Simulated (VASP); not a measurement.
# EuHg2 (P6/mmm) in VASP: a series of runs, part 2 of 2

VASP 6.6.1.

### 3 Single point, LDA, collinear spin, ferromagnetic start (21.13 Å³/atom)

This run uses another cell than the first one, of 21.13 Å³/atom.

INCAR reads:

```
SYSTEM = EuHg2
PREC = Accurate
ENCUT = 520
EDIFF = 1E-7
ISMEAR = -1
SIGMA = 0.05
LREAL = .False.
LASPH = .True.
NELM = 150
ALGO = Normal
ISIF = 2
LWAVE = .False.
LCHARG = .False.
ISPIN = 2
MAGMOM = 7 0 0
LORBIT = 11
LMAXMIX = 6
GGA = CA
NBANDS = 32
```

KPOINTS reads:

```
Automatic mesh
0
Gamma
  6 6 7
  0 0 0
```

POSCAR reads:

```
EuHg2
1.0
    4.6137393006      0.0000000000      0.0000000000
   -2.3068696503      3.9956154408      0.0000000000
    0.0000000000      0.0000000000      3.4394173257
Eu Hg
1 2
Direct
    0.0000000000      0.0000000000      0.0000000000
    0.3333333333      0.6666666667      0.5000000000
    0.6666666667      0.3333333333      0.5000000000
```

Potentials or basis: VASP PAW PBE potentials, release 64 (Eu, Hg).

Started as:

```sh
cat potpaw_PBE.64/Eu/POTCAR potpaw_PBE.64/Hg/POTCAR > POTCAR
mpirun -np 1 vasp_std > vasp.out
```

OUTCAR:

```text
SYSTEM = EuHg2
   PREC = Accurate
   ENCUT = 520
   EDIFF = 1E-7
   ISMEAR = -1
   LREAL = .False.
   LASPH = .True.
   NELM = 150
   ISIF = 2
   ISPIN = 2
   LORBIT = 11
   GGA = CA

 ion  position               nearest neighbor table
   1  0.000  0.000  0.000-   2 3.17   3 3.17   2 3.17   3 3.17   3 3.17   3 3.17   2 3.17   2 3.17
                             3 3.17   3 3.17   2 3.17   2 3.17
   2  0.333  0.667  0.500-   3 2.66   3 2.66   3 2.66   1 3.17   1 3.17   1 3.17   1 3.17   1 3.17
                             1 3.17
   3  0.667  0.333  0.500-   2 2.66   2 2.66   2 2.66   1 3.17   1 3.17   1 3.17   1 3.17   1 3.17
                             1 3.17

  LATTYP: Found a hexagonal cell.
 ALAT       =     4.6137393006
 C/A-ratio  =     0.7454728370

  Lattice vectors:

 A1 = (   4.6137393006,   0.0000000000,   0.0000000000)
 A2 = (  -2.3068696503,   3.9956154408,   0.0000000000)
 A3 = (   0.0000000000,   0.0000000000,   3.4394173257)

Analysis of symmetry for initial positions (statically):
=====================================================================
 Subroutine PRICEL returns:
[... 1879 lines left out ...]

 [... further k-points ...]
[... 5 lines left out ...]
  --------------------------------------------------------------------------------------
  -------------------------------------------------------------------------------------
  Total        7.1102884      7.1102884      2.6659434      0.0000000      0.0000000      0.0000000
  in kB      179.6702588    179.6702588     67.3658665      0.0000000      0.0000000      0.0000000
  external PRESSURE =     142.2354614 kB  Pullay stress =       0.0000000 kB

 VOLUME and BASIS-vectors are now :
 -----------------------------------------------------------------------------
  energy-cutoff  :      520.00
  volume of cell :       63.40
      direct lattice vectors                 reciprocal lattice vectors
     4.613739301  0.000000000  0.000000000     0.216743933  0.125137168  0.000000000
    -2.306869650  3.995615441  0.000000000     0.000000000  0.250274336  0.000000000
     0.000000000  0.000000000  3.439417326     0.000000000  0.000000000  0.290746922

 POSITION                                       TOTAL-FORCE (eV/Angst)
 -----------------------------------------------------------------------------------
      0.00000      0.00000      0.00000         0.000000      0.000000     -0.000000
     -0.00000      2.66374      1.71971         0.000000     -0.000000      0.000000
      2.30687      1.33187      1.71971        -0.000000      0.000000     -0.000000
 -----------------------------------------------------------------------------------
    total drift:                                0.000000     -0.000000     -0.000000

  FREE ENERGIE OF THE ION-ELECTRON SYSTEM (eV)
  ---------------------------------------------------
  free  energy   TOTEN  =       -14.8210738897 eV

  energy  without entropy=      -14.7958658048  energy(sigma->0) =      -14.80846985

 total charge

# of ion       s       p       d       f       tot
--------------------------------------------------
    1        2.049   5.695   0.469   6.551  14.763
    2        0.898   0.602   9.260   0.000  10.760
    3        0.898   0.602   9.260   0.000  10.760
--------------------------------------------------
tot          3.844   6.898  18.989   6.551  36.282

 magnetization (x)

# of ion       s       p       d       f       tot
--------------------------------------------------
    1       -0.005  -0.082   0.071   6.501   6.485
    2       -0.014  -0.001  -0.000   0.000  -0.015
    3       -0.014  -0.001  -0.000   0.000  -0.015
--------------------------------------------------
tot         -0.032  -0.084   0.071   6.501   6.456
```

stdout:

```text
POSCAR found type information on POSCAR EuHg
 POSCAR found :  2 types and       3 ions
 scaLAPACK will be used
 -----------------------------------------------------------------------------
|                                                                             |
|                                                                             |
|     You enforced a specific xc type in the INCAR file but a different       |
|     I HOPE YOU KNOW WHAT YOU ARE DOING!                                     |
|                                                                             |
 -----------------------------------------------------------------------------

 LDA part: xc-table for (Slater(with rela. corr.)+CA(PZ))
 , standard interpolation
 POSCAR, INCAR and KPOINTS ok, starting setup
 FFT: planning ... GRIDC
 FFT: planning ... GRID_SOFT
 FFT: planning ... GRID
 WAVECAR not read
 entering main loop
```

Run time: 89 s. Hardware: 1 thread of AMD EPYC 9R45 (Zen 5), shared host; peak memory 0.21 GiB.

Results:

```yaml
Free_energy: -14.8211 eV
Pressure: 14.2 GPa
Net_moment: 6.75 μB per cell
Site_moments: Eu +6.49; Hg -0.01 μB
Valence_electrons_inside_the_program's_atomic_spheres: Eu 14.76; Hg 10.76
```

Stress tensor (GPa, compression positive):
```
17.97  0.00  0.00
 0.00 17.97  0.00
 0.00  0.00  6.74
```

Levels at points of the mesh, in eV from the Fermi level:
Spin up:
```tsv
k point	band 22	band 23	band 24	band 25	band 26	band 27
(0.00, 0.00, 0.00)	-0.33	-0.31	-0.31	0.32	1.63	4.71
(0.50, 0.00, 0.00)	-0.33	-0.28	0.13	0.46	2.57	2.88
```
Spin down:
```csv
k point,band 13,band 14,band 15,band 16,band 17,band 18,band 19,band 20,band 21,band 22
"(0.00, 0.00, 0.00)",-7.48,-6.94,-6.94,-0.49,-0.49,0.93,1.01,3.55,3.67,3.67
"(0.50, 0.00, 0.00)",-6.73,-6.63,-5.83,-5.05,0.15,0.69,3.15,3.46,3.67,3.70
```

Caveat: the stress differs along the axes, from 7 to 18 GPa; the PAW data sets were made with another functional, which shifts forces and pressure a little; spin-orbit coupling is left out, which moves the levels of the heavy elements; semilocal functionals describe open f shells poorly, which spoils levels, moments and volumes.

### 4 Single point, LDA, collinear spin, ferromagnetic start (22.46 Å³/atom)

This run uses another cell than the first one, of 22.46 Å³/atom.

INCAR reads:

```
SYSTEM = EuHg2
ALGO = Normal
EDIFF = 1E-6
ENCUT = 520
GGA = CA
ISIF = 2
ISMEAR = -1
ISPIN = 2
LASPH = .True.
LCHARG = .False.
LMAXMIX = 6
LORBIT = 11
LREAL = .False.
LWAVE = .False.
MAGMOM = 7 0 0
NBANDS = 32
NELM = 150
PREC = Accurate
SIGMA = 0.05
```

KPOINTS reads:

```
k-points
0
Gamma
  6 6 7
  0 0 0
```

POSCAR reads:

```
EuHg2
1.0
    4.7079231388      0.0000000000      0.0000000000
   -2.3539615694      4.0771810373      0.0000000000
    0.0000000000      0.0000000000      3.5096288188
Eu Hg
1 2
Direct
    0.0000000000      0.0000000000      0.0000000000
    0.3333333333      0.6666666667      0.5000000000
    0.6666666667      0.3333333333      0.5000000000
```

Started as:

```sh
cat potpaw_PBE.64/Eu/POTCAR potpaw_PBE.64/Hg/POTCAR > POTCAR
mpirun -np 1 vasp_std > vasp.out
```

Wall time 81 s (1 thread of AMD EPYC 9R45 (Zen 5), shared host); peak memory 0.21 GiB.

Results (log left out):

```yaml
Free_energy: -15.0826 eV
Pressure: 7.1 GPa
Net_moment: 6.80 μB per cell
Site_moments: Eu +6.51; Hg -0.01 μB
Valence_electrons_inside_the_program's_atomic_spheres: Eu 14.72; Hg 10.69
```

Stress tensor (GPa, compression positive):
```
9.15 0.00 0.00
0.00 9.15 0.00
0.00 0.00 2.91
```

Levels at points of the mesh, in eV from the Fermi level:
Spin up:
```tsv
k point	band 22	band 23	band 24	band 25	band 26	band 27
(0.00, 0.00, 0.00)	-0.32	-0.30	-0.30	0.37	1.32	4.52
(0.50, 0.00, 0.00)	-0.31	-0.27	0.10	0.39	2.46	2.81
```
Spin down:
```csv
k point,band 13,band 14,band 15,band 16,band 17,band 18,band 19,band 20,band 21,band 22
"(0.00, 0.00, 0.00)",-7.31,-6.83,-6.83,-0.37,-0.37,0.70,1.06,3.56,3.70,3.70
"(0.50, 0.00, 0.00)",-6.65,-6.54,-5.63,-5.07,0.11,0.63,3.06,3.39,3.70,3.72
```

Caveat: the stress differs along the axes, from 3 to 9 GPa; the PAW data sets were made with another functional, which shifts forces and pressure a little; spin-orbit coupling is left out, which moves the levels of the heavy elements; semilocal functionals describe open f shells poorly, which spoils levels, moments and volumes. The state reached can hang on the start; a lower one may exist.

### 5 Overview

| cell | gap on the mesh (eV) | pressure (GPa) | moment (μB) |
| --- | --- | --- | --- |
| a = 4.455, b = 4.455, c = 3.321 Å, angles 90.0, 90.0, 120.0°, 3 atoms | none | 32.4 | 6.70 |
| a = 4.614, b = 4.614, c = 3.439 Å, angles 90.0, 90.0, 120.0°, 3 atoms | none | 14.2 | 6.75 |
| a = 4.708, b = 4.708, c = 3.510 Å, angles 90.0, 90.0, 120.0°, 3 atoms | none | 7.1 | 6.80 |

Alike in all rows: task single point; level LDA; potentials or basis VASP PAW PBE potentials, release 64 (Eu, Hg); spin collinear, ferromagnetic start; k mesh 6 × 6 × 7; cutoff (eV) 520; smearing fermi-dirac 0.05 eV.

Caveats: the PAW data sets were made with another functional, which shifts forces and pressure a little; spin-orbit coupling is left out, which moves the levels of the heavy elements; semilocal functionals describe open f shells poorly, which spoils levels, moments and volumes; the stress differs along the axes, from 17 to 40 GPa (at least some runs); the stress differs along the axes, from 7 to 18 GPa (at least some runs); the stress differs along the axes, from 3 to 9 GPa (at least some runs).

Absolute energies hang on the potentials; compare differences alone.
